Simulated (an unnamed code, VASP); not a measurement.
## H19C27O4 (amorphous poly(ether ketone) at 500 K) in two plane-wave programs

Aim: how closely do two programs agree when they are given the same cell, functional and k mesh? The cell is taken from a series of runs on this material, whose earlier steps may have relaxed, scaled, displaced or heated it; both programs get it as it stands.

Method: plane waves, with VASP 6.6.1 beside it; RPBE with D3(BJ), in the unnamed code.

## (1) Set-up

The cell holds 200 atoms: 108 C, 16 O and 76 H. Cell: a = 13.558 Å, b = 13.558 Å, c = 13.558 Å, α = 90.0°, β = 90.0°, γ = 90.0°. As first built, before any earlier steps moved the atoms or strained the cell (in the runner's words): 2 poly(ether ketone) chains of 4 units placed at random, at 1.09 g/cm^3; overlaps pushed apart, then 20 ps at 800 K with MMFF94 bonds, angles, torsions, charges and radii (Halgren, J. Comput. Chem. 17, 490 (1996)) in harmonic and 12-6 forms; charges of ions scaled by 0.8. Snapshot after 30 ps at 500 K and fixed volume.

## (2) the unnamed code: single point, RPBE with D3(BJ)

The unnamed code runs on its default PAW (the set named soft_2) files.

A single point takes one fixed geometry, so differences don't come from the geometry; what else differs is listed under the comparison.

input.yaml reads:

```yaml
crystal:
  lattice:
    - [13.5576, 0.0, 0.0]
    - [0.0, 13.5576, 0.0]
    - [0.0, 0.0, 13.5576]
  atoms:
    - { symbol: C, position: [0.80208, 0.5298, 0.08396] }
    - { symbol: C, position: [0.91129, 0.55098, 0.10165] }
    - { symbol: C, position: [0.94429, 0.62472, 0.16794] }
    - { symbol: C, position: [0.04039, 0.65687, 0.16266] }
    - { symbol: C, position: [0.10467, 0.60874, 0.09436] }
    - { symbol: C, position: [0.07137, 0.53202, 0.03739] }
    - { symbol: C, position: [0.97713, 0.50087, 0.04252] }
    - { symbol: C, position: [0.20842, 0.63716, 0.09536] }
    - { symbol: O, position: [0.26925, 0.5961, 0.04509] }
    - { symbol: C, position: [0.23918, 0.71633, 0.16532] }
    - { symbol: C, position: [0.20673, 0.80884, 0.14331] }
    - { symbol: C, position: [0.22294, 0.88482, 0.21211] }
    - { symbol: C, position: [0.28515, 0.8704, 0.29229] }
    - { symbol: C, position: [0.31294, 0.77646, 0.31549] }
    - { symbol: C, position: [0.29521, 0.70096, 0.24687] }
    - { symbol: O, position: [0.30952, 0.9505, 0.35625] }
    - { symbol: C, position: [0.38253, 0.9367, 0.42753] }
    - { symbol: C, position: [0.479, 0.90804, 0.41424] }
    - { symbol: C, position: [0.53589, 0.90103, 0.49782] }
    - { symbol: C, position: [0.49298, 0.9086, 0.59342] }
    - { symbol: C, position: [0.39924, 0.93838, 0.6058] }
    - { symbol: C, position: [0.34826, 0.96702, 0.51903] }
    - { symbol: C, position: [0.57022, 0.91296, 0.66824] }
    - { symbol: O, position: [0.65053, 0.94556, 0.64302] }
    - { symbol: C, position: [0.54712, 0.91474, 0.77708] }
    - { symbol: C, position: [0.62548, 0.94685, 0.84445] }
    - { symbol: C, position: [0.61948, 0.91505, 0.93713] }
    - { symbol: C, position: [0.54245, 0.8548, 0.9718] }
    - { symbol: C, position: [0.45924, 0.83652, 0.91425] }
    - { symbol: C, position: [0.47205, 0.85834, 0.815] }
[... 164 atom lines left out ...]
    - { symbol: H, position: [0.88676, 0.06208, 0.53027] }
    - { symbol: H, position: [0.12393, 0.9988, 0.3405] }
    - { symbol: H, position: [0.06786, 0.83304, 0.31652] }
    - { symbol: H, position: [0.02875, 0.28516, 0.44822] }
    - { symbol: H, position: [0.94186, 0.22375, 0.52544] }
    - { symbol: H, position: [0.91916, 0.24751, 0.40256] }
kpoints:
  mp_grid: { grid: [1, 1, 1] }
hamiltonian:
  xc: rpbe
  dispersion: d3bj
scf:
  occupations: { method: fixed }
output:
  forces: true
  stress: true
  populations: true
  dos:
    method: { smearing: { sigma: 0.15 } }
    de: 0.1
    projected: { site_lists: { C: [C], H: [H], O: [O] } }
  eigenvalues: true
```

The run is started by

```bash
$ dft run input.yaml --threads 4 --pin off --max-ram 8192MiB --backend cpu --events-out ev --progress --plain --runs-dir out
```

Numbers of over 12 decimals in the logs are rounded to 6 here.

Output:

```text
Engine: dft, aarch64-unknown-linux-gnu
Pseudopotentials: kind: paw
Pseudopotential: C, paw, valence charge 4, recommended cutoff 420 eV (normal), C.paw
Pseudopotential: O, paw, valence charge 6, recommended cutoff 420 eV (normal), O.paw
Pseudopotential: H, paw, valence charge 1, recommended cutoff 420 eV (normal), H.paw
Functional definition: RPBE
  parameter kappa = 0.804
  parameter beta = 0.066725
  exchange = rpbe_x(kappa = kappa, mu = beta*pi^2/3)
  correlation = pbe_c(beta = beta)
Crystal: 200 atoms, lattice volume = 2492.002 Å³
Basis set: ecut = 420 eV, 48693 PW (Γ), exchange–correlation on 192×192×192 points (8 copies of the dense FFT grid, shifted against one another)
Bands: 502, of which v1, the nominal top of the filled ones, is band 302 counted from 1 (301 counted from 0)
Symmetry: 1 space group operations
Space group: P1 (ITA 1), of the structure as read, at distance tolerance 1.4e-4 Å
k-points: 1
Non-local potential: C, projectors of the file, l = 0: 2, l = 1: 2, l = 2: 1
Non-local potential: O, projectors of the file, l = 0: 2, l = 1: 2, l = 2: 1
Non-local potential: H, projectors of the file, l = 0: 2, l = 1: 1
PAW form: soft (Blöchl's): semilocal exchange-correlation on the pseudo side does not see the compensation charge
PAW frozen core: C, regenerated for the run's functional, and the local potential with it (the file was generated under x = pbe(κ = 0.804, μ = 0.219515), c = pbe(β = 0.066725))
PAW frozen core: O, regenerated for the run's functional, and the local potential with it (the file was generated under x = pbe(κ = 0.804, μ = 0.219515), c = pbe(β = 0.066725))
PAW one-centre angular grid: C, 110 points (default); XC on 64 Gauss nodes
PAW one-centre angular grid: O, 110 points (default); XC on 64 Gauss nodes
PAW one-centre angular grid: H, 110 points (default); XC on 64 Gauss nodes
Initial density: superposition of atomic densities (neutral atoms: chi_scale 0, normalization atom), corrected by the library's trained network
Initial wavefunctions: pseudopotential atomic-orbital guess
Functional: x = rpbe, c = pbe(β = 0.066725)
SCF iter   1: F=—  HF=-37578.042125 eV  |F-HF|=—  |Δ(HF+E_count)|=         —  Δρ=6.47e-3  dr2=1.03e0  ethr=1.77e-3  ⟨swp⟩=5.0  Hψ=1762  notcnv=0  defer=197
preconditioner: auto → Resta (q_TF=auto, 2.154 Å⁻¹)  ε∞=2.5  [insulator: Δε(μ)=2.520 eV  Ē_g=14.977 eV  n_scr=436 (ndim 8)  ℏωp=18.1 eV  f_vac=0.301  ε∞_Penn≈2.5]
SCF iter   2: F=—  HF=-37577.895457 eV  |F-HF|=—  |Δ(HF+E_count)|=   1.47e-1  Δρ=3.31e-3  dr2=1.91e-1  ethr=1.71e-4  ⟨swp⟩=2.0  Hψ=873  notcnv=0  defer=198
SCF iter   3: F=—  HF=-37577.894474 eV  |F-HF|=—  |Δ(HF+E_count)|=   9.83e-4  Δρ=1.67e-3  dr2=6.43e-2  ethr=3.16e-5  ⟨swp⟩=2.0  Hψ=605  notcnv=0  defer=198
SCF iter   4: F=—  HF=-37577.888788 eV  |F-HF|=—  |Δ(HF+E_count)|=   5.69e-3  Δρ=7.33e-4  dr2=1.32e-2  ethr=1.06e-5  ⟨swp⟩=2.0  Hψ=605  notcnv=0  defer=198
SCF iter   5: F=—  HF=-37577.884745 eV  |F-HF|=—  |Δ(HF+E_count)|=   4.04e-3  Δρ=2.18e-4  dr2=1.30e-3  ethr=2.19e-6  ⟨swp⟩=2.0  Hψ=873  notcnv=0  defer=198
SCF iter   6: F=—  HF=-37577.883999 eV  |F-HF|=—  |Δ(HF+E_count)|=   7.46e-4  Δρ=1.12e-4  dr2=3.20e-4  ethr=2.15e-7  ⟨swp⟩=2.0  Hψ=609  notcnv=0  defer=193
SCF iter   7: F=—  HF=-37577.883786 eV  |F-HF|=—  |Δ(HF+E_count)|=   2.14e-4  Δρ=4.99e-5  dr2=6.60e-5  ethr=5.29e-8  ⟨swp⟩=2.0  Hψ=606  notcnv=0  defer=192
SCF iter   8: F=—  HF=-37577.883973 eV  |F-HF|=—  |Δ(HF+E_count)|=   1.88e-4  Δρ=1.58e-5  dr2=7.19e-6  ethr=1.09e-8  ⟨swp⟩=2.0  Hψ=604  notcnv=0  defer=192
SCF iter   9: F=—  HF=-37577.883971 eV  |F-HF|=—  |Δ(HF+E_count)|=   1.76e-6  Δρ=7.36e-6  dr2=1.59e-6  ethr=1.19e-9  ⟨swp⟩=2.0  Hψ=611  notcnv=0  defer=192
SCF iter  10: F=—  HF=-37577.883971 eV  |F-HF|=—  |Δ(HF+E_count)|=   1.23e-7  Δρ=3.68e-6  dr2=3.72e-7  ethr=2.63e-10  ⟨swp⟩=2.0  Hψ=606  notcnv=0  defer=192
SCF iter  11: F=-37577.883971 eV  HF=-37577.883971 eV  |F-HF|=5.14e-8  |Δ(HF+E_count)|=   5.90e-8  Δρ=1.55e-6  dr2=6.20e-8  ethr=1.66e-11  ⟨swp⟩=19.0  Hψ=3854  notcnv=0
SCF 1 converged in 11 iterations: F = -37577.883971 eV  dr2 = 6.20e-8
  greatest PAW one-centre occupation: 0.883 electrons in one spin orbital (limit 2), on the O atom at site 153 (counted from 0), in its partial waves of l = 0
SCF converged after 11 iterations
Free energy (F): -37577.883971 eV
Harris-Foulkes:  -37577.883971 eV  (|F-HF|=5.14e-8)
Internal energy: -37577.883971 eV  (E = F + TS)
E sigma→0 (E₀):  -37577.883971 eV
Fermi energy:    0.069543 eV
--- Per-component energies (eV) ---
  E_band       = -4618.927507
  E_kinetic    = 13688.041212
  E_local      = -48726.226693  (includes V_loc(G=0)·N_el)
  E_nonlocal   = 3802.074210
  E_hartree    = 18363.531269
  E_xc         = -7068.014276
  E_vxc        = -8797.487390  (∫ρ·V_xc dr)
  E_paw        = -13451.343715  (= ΣΔE_a)
  E_vpaw       = -1312.318142  (= ΣTr[D̂ρ^β])
[...]
--- Löwdin populations: 200 sites ---
  site symbol       q [e]
     0      C      4.4533
     1      C      3.9037
     2      C      4.1325
     3      C      4.1196
     4      C      4.0268
     5      C      4.0744
     6      C      4.1205
     7      C      3.5813
     8      O      6.3707
     9      C      4.0046
    10      C      4.1122
    11      C      4.1573
    12      C      3.7606
    13      C      4.1704
    14      C      4.1099
    15      O      6.2711
    16      C      3.7391
    17      C      4.1448
    18      C      4.0745
    19      C      4.0143
    20      C      4.1153
    21      C      4.1428
    22      C      3.6140
    23      O      6.3896
[...]
192      H      0.7963
   193      H      0.7866
   194      H      0.7870
   195      H      0.8067
   196      H      0.8144
   197      H      0.7924
   198      H      0.8144
   199      H      0.7931
  spilling = 0.013159 (of n_electrons = 604.000000)
```

The job ended after 52 s (4 threads of Arm Neoverse V2, shared host; peak memory 3.3 GiB).

## (3) VASP: single point, RPBE with D3(BJ)

The same cell, functional and mesh now go to VASP, with its own data sets.

Lines of VASP's logs that name or quote its potential files are left out.

INCAR reads:

```
SYSTEM = H19C27O4
PREC = Accurate
ENCUT = 600
EDIFF = 1E-06
NELM = 120
ISMEAR = 0
SIGMA = 0.01
LREAL = Auto
ALGO = Normal
GGA = RP
IVDW = 12
NBANDS = 442
LORBIT = 11
LWAVE = .FALSE.
LCHARG = .FALSE.
ISIF = 2
LASPH = .TRUE.
GGA_COMPAT = .FALSE.
EFERMI = MIDGAP
```

POSCAR reads:

```
H19C27O4
1.0
   13.5576000000      0.0000000000      0.0000000000
    0.0000000000     13.5576000000      0.0000000000
    0.0000000000      0.0000000000     13.5576000000
C O H
108 16 76
Direct
    0.8020800000      0.5298000000      0.0839600000
    0.9112900000      0.5509800000      0.1016500000
    0.9442900000      0.6247200000      0.1679400000
    0.0403900000      0.6568700000      0.1626600000
    0.1046700000      0.6087400000      0.0943600000
    0.0713700000      0.5320200000      0.0373900000
    0.9771300000      0.5008700000      0.0425200000
    0.2084200000      0.6371600000      0.0953600000
    0.2391800000      0.7163300000      0.1653200000
    0.2067300000      0.8088400000      0.1433100000
    0.2229400000      0.8848200000      0.2121100000
    0.2851500000      0.8704000000      0.2922900000
    0.3129400000      0.7764600000      0.3154900000
    0.2952100000      0.7009600000      0.2468700000
    0.3825300000      0.9367000000      0.4275300000
    0.4790000000      0.9080400000      0.4142400000
    0.5358900000      0.9010300000      0.4978200000
    0.4929800000      0.9086000000      0.5934200000
    0.3992400000      0.9383800000      0.6058000000
    0.3482600000      0.9670200000      0.5190300000
    0.5702200000      0.9129600000      0.6682400000
    0.5471200000      0.9147400000      0.7770800000
    0.6254800000      0.9468500000      0.8444500000
    0.6194800000      0.9150500000      0.9371300000
    0.5424500000      0.8548000000      0.9718000000
    0.4592400000      0.8365200000      0.9142500000
    0.4720500000      0.8583400000      0.8150000000
    0.5487800000      0.7025500000      0.0674800000
    0.5893700000      0.6592900000      0.9851000000
    0.5964700000      0.5579800000      0.9896500000
[... 164 atom lines left out ...]
    0.8867600000      0.0620800000      0.5302700000
    0.1239300000      0.9988000000      0.3405000000
    0.0678600000      0.8330400000      0.3165200000
    0.0287500000      0.2851600000      0.4482200000
    0.9418600000      0.2237500000      0.5254400000
    0.9191600000      0.2475100000      0.4025600000
```

KPOINTS reads:

```
Automatic mesh
0
Gamma
1 1 1
0 0 0
```

The projector-augmented-wave data sets are C, O and H (PBE family, release 64).

The run is started by

```bash
$ export OMP_NUM_THREADS=3
$ mpirun -np 1 vasp_gam
```

Output:

```text
[banner, memory and clock lines left out]
running    1 mpi-ranks, on    1 nodes
[...]
Offloading initialized ...    1 GPUs detected
[...]
|                                                                             |
|               ----> ADVICE to this user running VASP <----                  |
|                                                                             |
|     You enforced a specific xc type in the INCAR file but a different       |
|     [... a line on the potential file left out ...]
|     I HOPE YOU KNOW WHAT YOU ARE DOING!                                     |
|                                                                             |

 LDA part: xc-table for (Slater+PW92), standard interpolation
 POSCAR, INCAR and KPOINTS ok, starting setup
[...]
entering main loop
       N       E                     dE             d eps       ncg     rms          rms(c)
DAV:   1     0.497150971268E+04    0.49715E+04   -0.33821E+05   892   0.141E+03
DAV:   2    -0.820066223764E+03   -0.57916E+04   -0.54949E+04  1110   0.313E+02
DAV:   3    -0.139932893551E+04   -0.57926E+03   -0.57233E+03  1088   0.101E+02
DAV:   4    -0.141515894056E+04   -0.15830E+02   -0.15756E+02  1104   0.187E+01
[...]
DAV:  19    -0.129814228985E+04    0.93670E-05   -0.97442E-06   952   0.812E-03    0.323E-03
DAV:  20    -0.129814228774E+04    0.21051E-05   -0.51593E-06   984   0.467E-03    0.173E-03
DAV:  21    -0.129814228699E+04    0.75507E-06   -0.75647E-07   680   0.213E-03
   1 F= -.13397398E+04 E0= -.13397398E+04  d E =0.000000E+00
```

Hardware: 1 × NVIDIA H100 80GB HBM3 (shared with other runs) with 1 MPI rank × 3 threads of AMD EPYC 7R13 (Zen 3), shared host.

OUTCAR, selected parts (step 3):

```text
  FREE ENERGIE OF THE ION-ELECTRON SYSTEM (eV)
  ---------------------------------------------------
  free  energy   TOTEN  =     -1339.7398154645 eV

  energy  without entropy=    -1339.7398154645  energy(sigma->0) =    -1339.73981546
```

The run ends at a pressure of 3.30 GPa, with forces up to 5.9 eV/Å.

## (4) Side by side

Known differences besides the potentials themselves: fixed occupations in the unnamed code, narrow Gaussian smearing in VASP; the cutoff is 420 eV in the unnamed code and 600 eV in VASP (PREC = Accurate, projectors in real space); the unnamed code makes its cores anew for this functional, VASP keeps those of its PBE data sets. Total energies have different zeros and are not compared.

Compared:

| quantity | unnamed code | VASP | difference |
| --- | --- | --- | --- |
| pressure (GPa) | 3.27 | 3.30 | -0.03 |
| gap on the k mesh (eV) | 2.282 | 2.273 | +0.009 |

Forces on 10 of the 200 atoms, those with the largest forces and the largest differences (eV/Å; atoms numbered as in POSCAR):

| atom | unnamed code x, y, z | VASP x, y, z |
| --- | --- | --- |
| C24 | 2.668, -1.846, 3.805 | 2.688, -1.841, 3.842 |
| C34 | 1.867, -3.985, 1.523 | 1.643, -3.836, 1.335 |
| C50 | -3.748, 3.569, -0.830 | -3.759, 3.597, -0.822 |
| C76 | 3.951, 0.982, -3.159 | 3.951, 1.001, -3.144 |
| C91 | 3.542, 1.030, 2.591 | 3.511, 1.024, 2.562 |
| C99 | 3.731, -0.668, 2.229 | 3.696, -0.695, 2.210 |
| C105 | 4.558, 0.220, -3.769 | 4.548, 0.121, -3.769 |
| O109 | 1.685, -1.097, -1.432 | 2.045, -1.339, -1.729 |
| O119 | 2.530, 1.588, 0.713 | 2.998, 1.801, 0.786 |
| O123 | -1.118, -2.031, -0.096 | -1.546, -2.215, -0.336 |

The forces differ by 79 meV/Å r.m.s., which is 6.1 % of the r.m.s. force of 1.298 eV/Å (both taken over all components). A gap on the mesh is an upper bound, since the band edges may lie between its points.

## (5) Summary of results

```json
{"r.m.s. force difference (single point, RPBE with D3(BJ))": "6.1 % of the r.m.s. force"}
```

In words: The r.m.s. force difference is 6.1 % of the r.m.s. force (single point, RPBE with D3(BJ)), beyond the 3 % picked in this series as the mark of a large difference. What causes the difference of the single point, RPBE with D3(BJ) pair stays open here. Such differences can come from data sets, numerical settings and the points named under the comparisons, not from the functional's error against experiment.

[Lines on the potential files, build, host, timing and source positions are cut from VASP's logs without a mark.]

[Logs are printed without paths, hosts, clocks, repeated set-up lines and the standing remarks that a program may print on its own settings, such as how far it seeks lower states.]

[Hosts, paths, dates, database ids (printed as entryN), source tags and the programs' standing remarks are cut or masked in the printed files.]

[VASP runs that did not converge can be left out without a line of their own.]

[The MMFF94 radii named for the starting cell were scaled by 0.96; in molecules described by MMFF94, hydrogen bound to N, O or S took a small fixed 12-6 site in their place.]
